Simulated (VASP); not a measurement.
# SiTe2 (P-3m1) in VASP: single point with PBEsol

Aim: the single point of SiTe2 with PBEsol.

All numbers are computed with VASP 6.6.1; they aren't measurements. Logs are shortened: lines on timing, memory, paths and dates and some standing lists are left out, and cuts for length are marked.

## Step 1: The cell of the first run

It takes space group P-3m1 (No. 164, trigonal). Conventional cell: a = 3.800 Å, b = 3.800 Å, c = 7.079 Å, α = 90.00°, β = 90.00°, γ = 120.00°. Si (site symmetry -3m) has 6 Te at 2.72 Å within 3.6 Å. Within 3.6 Å of Te (site symmetry 3m) lie 3 Si at 2.72 Å.

## Step 2: Single point, PBEsol

Input file INCAR:

```
SYSTEM = SiTe2
  ALGO = Normal
  EDIFF = 1E-6
  ENCUT = 500
  GGA = PS
  GGA_COMPAT = .False.
  ISIF = 2
  ISMEAR = 0
  LASPH = .True.
  LCHARG = .True.
  LELF = .True.
  LREAL = .False.
  LVHAR = .True.
  LWAVE = .False.
  NBANDS = 15
  NELM = 120
  PREC = Accurate
  SIGMA = 0.01
```

Input file KPOINTS:

```
k-points
0
Gamma
  5 5 3
  0 0 0
```

Input file POSCAR:

```
SiTe2
1.0
    3.8004700000      0.0000000000      0.0000000000
   -1.9002350000      3.2913040000      0.0000000000
    0.0000000000      0.0000000000      7.0790860000
Si Te
1 2
Direct
    0.0000000000      0.0000000000      0.0000000000
    0.3333333333      0.6666666667      0.7734080000
    0.6666666667      0.3333333333      0.2265920000
```

Potentials or basis: VASP PAW PBE potentials, release 64 (Si, Te).

On the command line:

```
> cat potpaw_PBE.64/Si/POTCAR potpaw_PBE.64/Te/POTCAR > POTCAR
> mpirun -np 1 vasp_std > vasp.out
```

OUTCAR:

```text
SYSTEM = SiTe2
   EDIFF = 1E-6
   ENCUT = 500
   GGA = PS
   ISIF = 2
   ISMEAR = 0
   LASPH = .True.
   LREAL = .False.
   NELM = 120
   PREC = Accurate

 ion  position               nearest neighbor table
   1  0.000  0.000  0.000-   2 2.72   3 2.72   3 2.72   2 2.72   3 2.72   2 2.72
   2  0.333  0.667  0.773-   1 2.72   1 2.72   1 2.72
   3  0.667  0.333  0.227-   1 2.72   1 2.72   1 2.72

  LATTYP: Found a hexagonal cell.
 ALAT       =     3.8004700000
 C/A-ratio  =     1.8626869835

  Lattice vectors:

 A1 = (   3.8004700000,   0.0000000000,   0.0000000000)
 A2 = (  -1.9002350000,   3.2913040000,   0.0000000000)
 A3 = (   0.0000000000,   0.0000000000,   7.0790860000)

Analysis of symmetry for initial positions (statically):
=====================================================================
 Subroutine PRICEL returns:
 Original cell was already a primitive cell.

 Routine SETGRP: Setting up the symmetry group for a
 hexagonal supercell.

 Subroutine GETGRP returns: Found 12 space group operations
 (whereof 12 operations were pure point group operations)
 out of a pool of 24 trial point group operations.

The static configuration has the point symmetry D_3d.

Analysis of symmetry for dynamics (positions and initial velocities):
=====================================================================
 Subroutine PRICEL returns:
 Original cell was already a primitive cell.

 Routine SETGRP: Setting up the symmetry group for a
 hexagonal supercell.

 Subroutine GETGRP returns: Found 12 space group operations
 (whereof 12 operations were pure point group operations)
 out of a pool of 24 trial point group operations.

The dynamic configuration has the point symmetry D_3d.

 Subroutine INISYM returns: Found 12 space group operations
 (whereof 12 operations are pure point group operations),
 and found     1 'primitive' translations

----------------------------------------------------------------------------------------

                                     Primitive cell

  volume of cell :      88.5488

  direct lattice vectors                    reciprocal lattice vectors
     3.800470000  0.000000000  0.000000000     0.263125350  0.151915472  0.000000000
    -1.900235000  3.291304000  0.000000000     0.000000000  0.303830944  0.000000000
[... 83 lines left out ...]
   TEBEG  =    0.0;   TEEND  =   0.0 temperature during run
   PSTRESS=    0.0 pullay stress
   NELECT =      16.0000    total number of electrons
   NUPDOWN=      -1.0000    fix difference up-down
   EMIN   =  10.00;   EMAX   =-10.00  energy-range for DOS
   EFERMI =   0.00;   METHOD = LEGACY
   ISMEAR =     0;   SIGMA  =   0.01  broadening in eV -4-tet -1-fermi 0-gaus
   EFERMI_NEDOS =   21; number of points for ismear=-14 and -15
   IALGO  =     38    algorithm
   IMIX   =      4    mixing-type and parameters
     AMIX     =   0.40;   BMIX     =  1.00
     AMIX_MAG =   1.60;   BMIX_MAG =  1.00
  volume/ion in A,a.u.               =      29.52       199.19
  Fermi-wavevector in a.u.,A,eV,Ry     =   0.925523  1.748985 11.654659  0.856593
  Thomas-Fermi vector in A             =   2.051387
   LORBIT       =      0    0 simple, 1 ext, 2 COOP (PROOUT), +10 PAW based schemes
   GGA     = PS    functional components
   LHFCALC =     F    Hartree Fock is set to
   AEXX    =    0.0000 exact exchange contribution
   IVDW    =     0    specifies the selected vdW correction
   LEPSILON=     F    determine dielectric tensor
   LRPA    =     F    only Hartree local field effects (RPA)
 non-spin polarized calculation
 Gauss-broadening in eV      SIGMA  =   0.01
  energy-cutoff  :      500.00
  volume of cell :       88.55
 maximum number of plane-waves:      2261
 NGX is ok and might be reduce to    28
   NGX = 13   NGY = 13   NGZ = 25

 number of electron      16.0000001 magnetization

 Free energy of the ion-electron system (eV)
  ---------------------------------------------------
  ext. energy  EPLUGINS =         0.00000000
  ---------------------------------------------------
  free energy    TOTEN  =       -12.71049186 eV

  energy without entropy =      -12.71049186  energy(sigma->0) =      -12.71049186

 E-fermi :   5.3684     XC(G=0):  -9.1610

 val. band max:        5.3336727583   @ k =   0.0000   0.0000   0.3333
 cond. band min:       5.4037529676   @ k =   0.2000  -0.0000   0.3333
 fundamental gap:      0.0700802093
 Fermi energy:         5.3684359980

 k-point     1 :       0.0000    0.0000    0.0000
  band No.  band energies     occupation
      1      -8.0403      2.00000
      2      -6.1063      2.00000
      3      -0.9587      2.00000
      4       4.4462      2.00000
      5       4.7793      2.00000
      6       4.7793      2.00000
      7       5.2950      2.00000
      8       5.2950      2.00000
      9       6.3235      0.00000
     10       8.4590      0.00000
     11       8.7161      0.00000
     12       8.7161      0.00000
     13      10.2335      0.00000
     14      12.0305      0.00000
[... 185 lines left out ...]
      2      -5.2768      2.00000
      3      -2.5117      2.00000
      4       0.3250      2.00000
      5       1.1577      2.00000
      6       2.0001      2.00000
      7       3.9362      2.00000
      8       4.2815      2.00000
      9       6.2054      0.00000
     10       8.8105      0.00000
     11       9.0175      0.00000
     12      10.2524      0.00000
     13      10.5389      0.00000
     14      12.4430      0.00000
     15      14.0460      0.00000

------------------------ aborting loop because EDIFF is reached ----------------------------------------

  FORCE on cell =-STRESS in cart. coord.  units (eV):
  Direction    XX          YY          ZZ          XY          YZ          ZX
  --------------------------------------------------------------------------------------
  -------------------------------------------------------------------------------------
  Total       -1.2729528     -1.2729532      0.1681618      0.0000000     -0.0000000      0.0000000
  in kB      -23.0324636    -23.0324697      3.0426739      0.0000000     -0.0000000      0.0000000
  external PRESSURE =     -14.3407531 kB  Pullay stress =       0.0000000 kB

 VOLUME and BASIS-vectors are now :
 -----------------------------------------------------------------------------
  energy-cutoff  :      500.00
  volume of cell :       88.55
      direct lattice vectors                 reciprocal lattice vectors
     3.800470000  0.000000000  0.000000000     0.263125350  0.151915472  0.000000000
    -1.900235000  3.291304000  0.000000000     0.000000000  0.303830944  0.000000000
     0.000000000  0.000000000  7.079086000     0.000000000  0.000000000  0.141261174

 POSITION                                       TOTAL-FORCE (eV/Angst)
 -----------------------------------------------------------------------------------
      0.00000      0.00000      0.00000        -0.000000      0.000000      0.000000
     -0.00000      2.19420      5.47502        -0.000000      0.000000     -0.083687
      1.90024      1.09710      1.60406         0.000000     -0.000000      0.083687
 -----------------------------------------------------------------------------------
    total drift:                                0.000000     -0.000000      0.000000

  FREE ENERGIE OF THE ION-ELECTRON SYSTEM (eV)
  ---------------------------------------------------
  free  energy   TOTEN  =       -12.7104918603 eV

  energy  without entropy=      -12.7104918569  energy(sigma->0) =      -12.71049186
```

OSZICAR:

```text
N       E                     dE             d eps       ncg     rms          rms(c)
DAV:   1     0.510786636856E+02    0.51079E+02   -0.54708E+03   360   0.809E+02
DAV:   2    -0.933625559258E+01   -0.60415E+02   -0.56028E+02   452   0.129E+02
DAV:   3    -0.127469080209E+02   -0.34107E+01   -0.33832E+01   479   0.320E+01
DAV:   4    -0.128118964544E+02   -0.64988E-01   -0.64980E-01   524   0.514E+00
DAV:   5    -0.128123206361E+02   -0.42418E-03   -0.42417E-03   521   0.394E-01    0.907E+00
DAV:   6    -0.127295205733E+02    0.82800E-01   -0.67403E-02   465   0.181E+00    0.499E+00
DAV:   7    -0.127110413361E+02    0.18479E-01   -0.44116E-02   472   0.123E+00    0.681E-01
DAV:   8    -0.127104481547E+02    0.59318E-03   -0.65119E-03   451   0.521E-01    0.329E-01
DAV:   9    -0.127105048630E+02   -0.56708E-04   -0.64804E-04   458   0.146E-01    0.203E-01
DAV:  10    -0.127105141027E+02   -0.92397E-05   -0.19825E-04   451   0.764E-02    0.749E-02
DAV:  11    -0.127104910481E+02    0.23055E-04   -0.40272E-05   486   0.442E-02    0.117E-02
DAV:  12    -0.127104918603E+02   -0.81224E-06   -0.97037E-06   451   0.151E-02
   1 F= -.12710492E+02 E0= -.12710492E+02  d E =-.343653E-08
```

stdout:

```text
POSCAR found type information on POSCAR SiTe
 POSCAR found :  2 types and       3 ions
 scaLAPACK will be used
 -----------------------------------------------------------------------------
|                                                                             |
|                                                                             |
|     You enforced a specific xc type in the INCAR file but a different       |
|     I HOPE YOU KNOW WHAT YOU ARE DOING!                                     |
|                                                                             |
 -----------------------------------------------------------------------------

 LDA part: xc-table for (Slater+PW92), standard interpolation
 POSCAR, INCAR and KPOINTS ok, starting setup
 FFT: planning ... GRIDC
 FFT: planning ... GRID_SOFT
 FFT: planning ... GRID
 WAVECAR not read
 entering main loop
```

It took 13 s on 1 thread of AMD EPYC 7R43 (Zen 3), shared host; peak memory 0.16 GiB.

What came out:

| Property | Result |
| --- | --- |
| Free energy | -12.7105 eV |
| Pressure | -1.4 GPa |
| Largest force | 0.084 eV/Å |
| Band gap on the k mesh | zero (bands 8 and 9 overlap by 0.57 eV) |

Forces in eV/Å, atoms in the order of the input:
```
Si   0.000  0.000  0.000
Te   0.000  0.000 -0.084
Te   0.000  0.000  0.084
```

Caveat: the k points lie up to 0.38 Å⁻¹ apart, too coarse for converged energies and pressures of a metal; the PAW data sets were made with another functional, which shifts forces and pressure a little; spin-orbit coupling is left out, which moves the levels of the heavy elements; this functional lacks dispersion, which binds layers or chains, so the pressure and a relaxed spacing across them are unreliable.

The gap in the log of VASP goes by the Fermi energy; the results here count the filled bands.